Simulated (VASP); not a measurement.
# Co2PdO4 in VASP: relaxation of the atoms with PBEsol

Aim: the relaxation of the atoms of Co2PdO4 with PBEsol.

All numbers are computed with VASP 6.6.1; they aren't measurements. Logs are shortened: lines on timing, memory, paths and dates and some standing lists are left out, and cuts for length are marked.

### Step 1. The cell of the first run

The cell holds a slab with vacuum, 7 atoms: a = 2.815 Å, b = 2.815 Å, c = 24.781 Å, α = 90.00°, β = 90.00°, γ = 120.00°.

### Step 2. Relaxation of the atoms, PBEsol

Input file INCAR:

```
SYSTEM = Co2PdO4
ALGO = Normal
DIPOL = 0.5 0.5 0.500
EDIFF = 1E-6
EDIFFG = -0.03
ENCUT = 520
GGA = PS
IBRION = 2
IDIPOL = 3
ISIF = 2
ISMEAR = 0
LASPH = .TRUE.
LCHARG = .FALSE.
LDIPOL = .TRUE.
LREAL = .FALSE.
LWAVE = .FALSE.
NELM = 60
NSW = 90
PREC = Accurate
SIGMA = 0.1
```

Input file KPOINTS:

```
k-points
0
G
  12 12 1
  0 0 0
```

Input file POSCAR:

```
Co2PdO4
1.0
    2.8149341055      0.0000000000      0.0000000000
   -1.4074670527      2.4378044453      0.0000000000
    0.0000000000      0.0000000000     24.7806301527
O Co Pd
4 2 1
Selective dynamics
Direct
    0.0000000000      0.0000000000      0.3430098407  F F F
    0.6666666667      0.3333333333      0.4199436431  F F F
    0.6666666667      0.3333333333      0.5800563569  T T T
    0.3333333333      0.6666666667      0.6569901593  T T T
    0.3333333333      0.6666666667      0.3814767419  F F F
    0.0000000000      0.0000000000      0.6185232581  T T T
    0.6666666667      0.3333333333      0.5000000000  T T T
```

Potentials or basis: VASP PAW PBE potentials, release 64 (O, Co, Pd).

Launch:

```console
$ cat potpaw_PBE.64/O/POTCAR potpaw_PBE.64/Co/POTCAR potpaw_PBE.64/Pd/POTCAR > POTCAR
$ mpirun -np 1 vasp_std > vasp.out
```

OUTCAR:

```text
SYSTEM = Co2PdO4
   EDIFF = 1E-6
   EDIFFG = -0.03
   ENCUT = 520
   GGA = PS
   IBRION = 2
   ISIF = 2
   ISMEAR = 0
   LASPH = .TRUE.
   LREAL = .FALSE.
   NELM = 60
   NSW = 90
   PREC = Accurate

 ion  position               nearest neighbor table
   1  0.000  0.000  0.343-   5 1.88   5 1.88   5 1.88
   2  0.667  0.333  0.420-   5 1.88   5 1.88   5 1.88   7 1.98
   3  0.667  0.333  0.580-   6 1.88   6 1.88   6 1.88   7 1.98
   4  0.333  0.667  0.657-   6 1.88   6 1.88   6 1.88
   5  0.333  0.667  0.381-   2 1.88   1 1.88   2 1.88   1 1.88   1 1.88   2 1.88
   6  0.000  0.000  0.619-   3 1.88   4 1.88   3 1.88   4 1.88   3 1.88   4 1.88
   7  0.667  0.333  0.500-   2 1.98   3 1.98

  LATTYP: Found a hexagonal cell.
 ALAT       =     2.8149341055
 C/A-ratio  =     8.8032718437

  Lattice vectors:

 A1 = (   2.8149341055,   0.0000000000,   0.0000000000)
 A2 = (  -1.4074670527,   2.4378044453,   0.0000000000)
 A3 = (   0.0000000000,   0.0000000000,  24.7806301527)

Analysis of symmetry for initial positions (statically):
=====================================================================
 Subroutine PRICEL returns:
 Original cell was already a primitive cell.

 Routine SETGRP: Setting up the symmetry group for a
 hexagonal supercell.

 Subroutine GETGRP returns: Found 12 space group operations
 (whereof  6 operations were pure point group operations)
 out of a pool of 24 trial point group operations.

The static configuration has the point symmetry C_3v.
 The point group associated with its full space group is D_3d.

Analysis of symmetry for dynamics (positions and initial velocities):
=====================================================================
 Subroutine PRICEL returns:
 Original cell was already a primitive cell.

 Routine SETGRP: Setting up the symmetry group for a
 hexagonal supercell.

 Subroutine GETGRP returns: Found 12 space group operations
 (whereof  6 operations were pure point group operations)
 out of a pool of 24 trial point group operations.

The dynamic configuration has the point symmetry C_3v.
 The point group associated with its full space group is D_3d.

Analysis of constrained symmetry for selective dynamics:
=====================================================================
 Subroutine PRICEL returns:
 Original cell was already a primitive cell.

 Routine SETGRP: Setting up the symmetry group for a
 hexagonal supercell.

 Subroutine GETGRP returns: Found  6 space group operations
 (whereof  6 operations were pure point group operations)
 out of a pool of 24 trial point group operations.

The constrained configuration has the point symmetry C_3v.

 Subroutine INISYM returns: Found  6 space group operations
 (whereof  6 operations are pure point group operations),
 and found     1 'primitive' translations

----------------------------------------------------------------------------------------

                                     Primitive cell

  volume of cell :     170.0511

  direct lattice vectors                    reciprocal lattice vectors
     2.814934105  0.000000000  0.000000000     0.355248103  0.205102588  0.000000000
    -1.407467053  2.437804445  0.000000000     0.000000000  0.410205175  0.000000000
     0.000000000  0.000000000 24.780630153     0.000000000  0.000000000  0.040354099

  length of vectors
     2.814934105  2.814934105 24.780630153     0.410205175  0.410205175  0.040354099

  position of ions in fractional coordinates (direct lattice)
     0.000000000  0.000000000  0.343009841
     0.666666667  0.333333333  0.419943643
     0.666666667  0.333333333  0.580056357
     0.333333333  0.666666667  0.656990159
     0.333333333  0.666666667  0.381476742
     0.000000000  0.000000000  0.618523258
     0.666666667  0.333333333  0.500000000

  ion indices of the primitive-cell ions
   primitive index   ion index
                 1           1
                 2           2
                 3           3
                 4           4
                 5           5
                 6           6
                 7           7

----------------------------------------------------------------------------------------

 KPOINTS: k-points

Automatic generation of k-mesh.
 Grid dimensions read from file:
 generate k-points for:   12   12    1

 Generating k-lattice:

  Cartesian coordinates                     Fractional coordinates (reciprocal lattice)
     0.029604009  0.017091882  0.000000000     0.083333333  0.000000000  0.000000000
     0.000000000  0.034183765  0.000000000     0.000000000  0.083333333  0.000000000
     0.000000000  0.000000000  0.040354099     0.000000000  0.000000000  1.000000000

  Length of vectors
     0.034183765  0.034183765  0.040354099

  Shift w.r.t. Gamma in fractional coordinates (k-lattice)
     0.000000000  0.000000000  0.000000000

 Subroutine IBZKPT returns following result:
 ===========================================

 Found     19 irreducible k-points:

 Following reciprocal coordinates:
            Coordinates               Weight
  0.000000  0.000000  0.000000      1.000000
  0.083333 -0.000000  0.000000      6.000000
  0.166667 -0.000000  0.000000      6.000000
  0.250000  0.000000  0.000000      6.000000
  0.333333 -0.000000  0.000000      6.000000
  0.416667 -0.000000  0.000000      6.000000
[... 11 lines left out ...]
  0.333333  0.250000  0.000000     12.000000
  0.333333  0.333333  0.000000      2.000000
   k-points           NKPTS =     19   k-points in BZ     NKDIM =     19   number of bands    NBANDS=     31
   number of dos      NEDOS =    301   number of ions     NIONS =      7
   total plane-waves  NPLWV = 110592
   dimension x,y,z NGX =    24 NGY =   24 NGZ =  192
   dimension x,y,z NGXF=    48 NGYF=   48 NGZF=  384
   ions per type =               4   2   1
   NGX,Y,Z   is equivalent  to a cutoff of  14.17, 14.17, 12.88 a.u.
   NGXF,Y,Z  is equivalent  to a cutoff of  28.35, 28.35, 25.76 a.u.
 SYSTEM =  Co2PdO4
   PREC   = accura    normal or accurate (medium, high low for compatibility)
   ISTART =      0    job   : 0-new  1-cont  2-samecut
   ICHARG =      2    charge: 1-file 2-atom 10-const
   ISPIN  =      1    spin polarized calculation?
   LNONCOLLINEAR =      F non collinear calculations
   LSORBIT =      F    spin-orbit coupling
   LASPH  =      T    aspherical Exc in radial PAW
   ENCUT  =  520.0 eV  38.22 Ry    6.18 a.u.   5.23  5.23 46.08*2*pi/ulx,y,z
   NELM   =     60;   NELMIN=  2; NELMDL= -5     # of ELM steps
   EDIFF  = 0.1E-05   stopping-criterion for ELM
   LREAL  =      F    real-space projection
   EDIFFG = -.3E-01   stopping-criterion for IOM
   NSW    =     90    number of steps for IOM
   IBRION =      2    ionic relax: 0-MD 1-quasi-New 2-CG
   NFREE  =      1    steps in history (QN), initial steepest desc. (CG)
   ISIF   =      2    stress and relaxation
   ISYM   =      2    0-nonsym 1-usesym 2-fastsym
   POTIM  = 0.5000    time-step for ionic-motion
   TEBEG  =    0.0;   TEEND  =   0.0 temperature during run
   PSTRESS=    0.0 pullay stress
   NELECT =      52.0000    total number of electrons
   NUPDOWN=      -1.0000    fix difference up-down
   EMIN   =  10.00;   EMAX   =-10.00  energy-range for DOS
   EFERMI =   0.00;   METHOD = LEGACY
   ISMEAR =     0;   SIGMA  =   0.10  broadening in eV -4-tet -1-fermi 0-gaus
   EFERMI_NEDOS =   21; number of points for ismear=-14 and -15
   IALGO  =     38    algorithm
   IMIX   =      4    mixing-type and parameters
     AMIX     =   0.40;   BMIX     =  1.00
     AMIX_MAG =   1.60;   BMIX_MAG =  1.00
  volume/ion in A,a.u.               =      24.29       163.94
  Fermi-wavevector in a.u.,A,eV,Ry     =   1.102934  2.084243 16.550985  1.216463
  Thomas-Fermi vector in A             =   2.239384
   LORBIT       =      0    0 simple, 1 ext, 2 COOP (PROOUT), +10 PAW based schemes
   GGA     = PS    functional components
   LHFCALC =     F    Hartree Fock is set to
   AEXX    =    0.0000 exact exchange contribution
   IVDW    =     0    specifies the selected vdW correction
   LEPSILON=     F    determine dielectric tensor
   LRPA    =     F    only Hartree local field effects (RPA)
 conjugate gradient relaxation of ions
 non-spin polarized calculation
 Gauss-broadening in eV      SIGMA  =   0.10
  energy-cutoff  :      520.00
  volume of cell :      170.05
 maximum number of plane-waves:      4624
 NGX is ok and might be reduce to    24
   NGX = 11   NGY = 11   NGZ = 93

--------------------------------------- Ionic step        1  -------------------------------------------

 number of electron      51.9999995 magnetization

 Free energy of the ion-electron system (eV)
  ---------------------------------------------------
  ext. energy  EPLUGINS =         0.00000000
  ---------------------------------------------------
  free energy    TOTEN  =       -48.61857200 eV

  energy without entropy =      -48.58060436  energy(sigma->0) =      -48.59958818

------------------------ aborting loop because EDIFF is reached ----------------------------------------

  FORCE on cell =-STRESS in cart. coord.  units (eV):
  Direction    XX          YY          ZZ          XY          YZ          ZX
  --------------------------------------------------------------------------------------
  -------------------------------------------------------------------------------------
  Total       -1.8963378     -1.8963378     -1.9842861     -0.0000000      0.0000000      0.0000000
  in kB      -17.8668023    -17.8668023    -18.6954291     -0.0000000      0.0000000      0.0000000
  external PRESSURE =     -18.1430113 kB  Pullay stress =       0.0000000 kB
[... 63 lines left out ...]
  FREE ENERGIE OF THE ION-ELECTRON SYSTEM (eV)
  ---------------------------------------------------
  free  energy   TOTEN  =       -48.6367051284 eV

  energy  without entropy=      -48.6028416585  energy(sigma->0) =      -48.61977339

 dipolmoment           0.000000      0.000000      0.056431 electrons x Angstroem

--------------------------------------- Ionic step        3  -------------------------------------------

 number of electron      52.0000007 magnetization

------------------------ aborting loop because EDIFF is reached ----------------------------------------

 vacuum level on the upper side and lower side of the slab       (xc-potential included)        -0.350        -0.037

  FORCE on cell =-STRESS in cart. coord.  units (eV):
  Direction    XX          YY          ZZ          XY          YZ          ZX
  --------------------------------------------------------------------------------------
  -------------------------------------------------------------------------------------
  Total       -1.6158094     -1.6158094     -1.4708052     -0.0000000      0.0000000      0.0000000
  in kB      -15.2237369    -15.2237369    -13.8575447     -0.0000000      0.0000000      0.0000000
  external PRESSURE =     -14.7683395 kB  Pullay stress =       0.0000000 kB
[... 110 lines left out ...]
--------------------------------------- Ionic step        6  -------------------------------------------

 number of electron      52.0000007 magnetization

 dipolmoment           0.000000      0.000000     -0.013291 electrons x Angstroem

 Free energy of the ion-electron system (eV)
  ---------------------------------------------------
  ext. energy  EPLUGINS =         0.00000000
  ---------------------------------------------------
  free energy    TOTEN  =       -48.66312971 eV

  energy without entropy =      -48.62795885  energy(sigma->0) =      -48.64554428

 E-fermi :  -1.8982     XC(G=0):  -5.3827

 val. band max:       -1.9006443297   @ k =   0.1667   0.0833   0.0000
 cond. band min:      -1.8904367280   @ k =   0.0833  -0.0000   0.0000
 fundamental gap:      0.0102076017
 Fermi energy:        -1.8981532054

 k-point     1 :       0.0000    0.0000    0.0000
  band No.  band energies     occupation
      1     -22.3720      2.00000
      2     -22.2155      2.00000
      3     -20.0610      2.00000
      4     -19.8393      2.00000
      5      -9.5317      2.00000
      6      -8.4786      2.00000
[... 635 lines left out ...]
     30      -0.0754      0.00000
     31       0.2015      0.00000

------------------------ aborting loop because EDIFF is reached ----------------------------------------

 vacuum level on the upper side and lower side of the slab       (xc-potential included)        -0.256         0.093

  FORCE on cell =-STRESS in cart. coord.  units (eV):
  Direction    XX          YY          ZZ          XY          YZ          ZX
  --------------------------------------------------------------------------------------
  -------------------------------------------------------------------------------------
  Total       -1.4382397     -1.4382397     -1.3855041     -0.0000000      0.0000000      0.0000000
  in kB      -13.5507212    -13.5507212    -13.0538602     -0.0000000      0.0000000      0.0000000
  external PRESSURE =     -13.3851009 kB  Pullay stress =       0.0000000 kB
[... 22 lines left out ...]
  FREE ENERGIE OF THE ION-ELECTRON SYSTEM (eV)
  ---------------------------------------------------
  free  energy   TOTEN  =       -48.6631297087 eV

  energy  without entropy=      -48.6279588499  energy(sigma->0) =      -48.64554428

 reached required accuracy - stopping structural energy minimisation

 vacuum level on the upper side and lower side of the slab         5.346         5.702
```

Wall time 29 min (1 thread of Intel Xeon Platinum 8259CL at 2.50GHz (Skylake/Cascade Lake), shared host); peak memory 0.39 GiB.

What came out:

| Item | Value |
| --- | --- |
| Free energy | -48.6631 eV |
| Energy gained by relaxing | 6.4 meV/atom |
| Ionic steps | 6 |
| Band gap on the k mesh | zero (band 26 reaches -1.86 eV, above the bottom of band 27 at -2.07 eV) |

The path:
```csv
step,energy change (eV),largest force on free atoms (eV/Å),pressure (GPa)
1,0.0000,1.3101,-1.81
2,-0.0181,1.1828,-1.13
3,-0.0430,0.2035,-1.48
4,-0.0443,0.0852,-1.35
5,-0.0443,0.0700,-1.37
6,-0.0446,0.0262,-1.34
```

Final structure:
```
O Co Pd
1.0
     2.81493    0.00000    0.00000
    -1.40747    2.43780    0.00000
     0.00000    0.00000   24.78063
O Co Pd
4 2 1
Direct
  0.00000 0.00000 0.34301
  0.66667 0.33333 0.41994
  0.66667 0.33333 0.58017
  0.33333 0.66667 0.65538
  0.33333 0.66667 0.38148
  0.00000 0.00000 0.61982
  0.66667 0.33333 0.50003
```

Caveat: the PAW data sets were made with another functional, which shifts forces and pressure a little; the run has no spin polarisation; semilocal functionals often make such compounds metallic where correlation or magnetic order opens a gap, which also shifts bond lengths. Spin polarisation is off, so any magnetic state and its effect on volume and gap are missing.
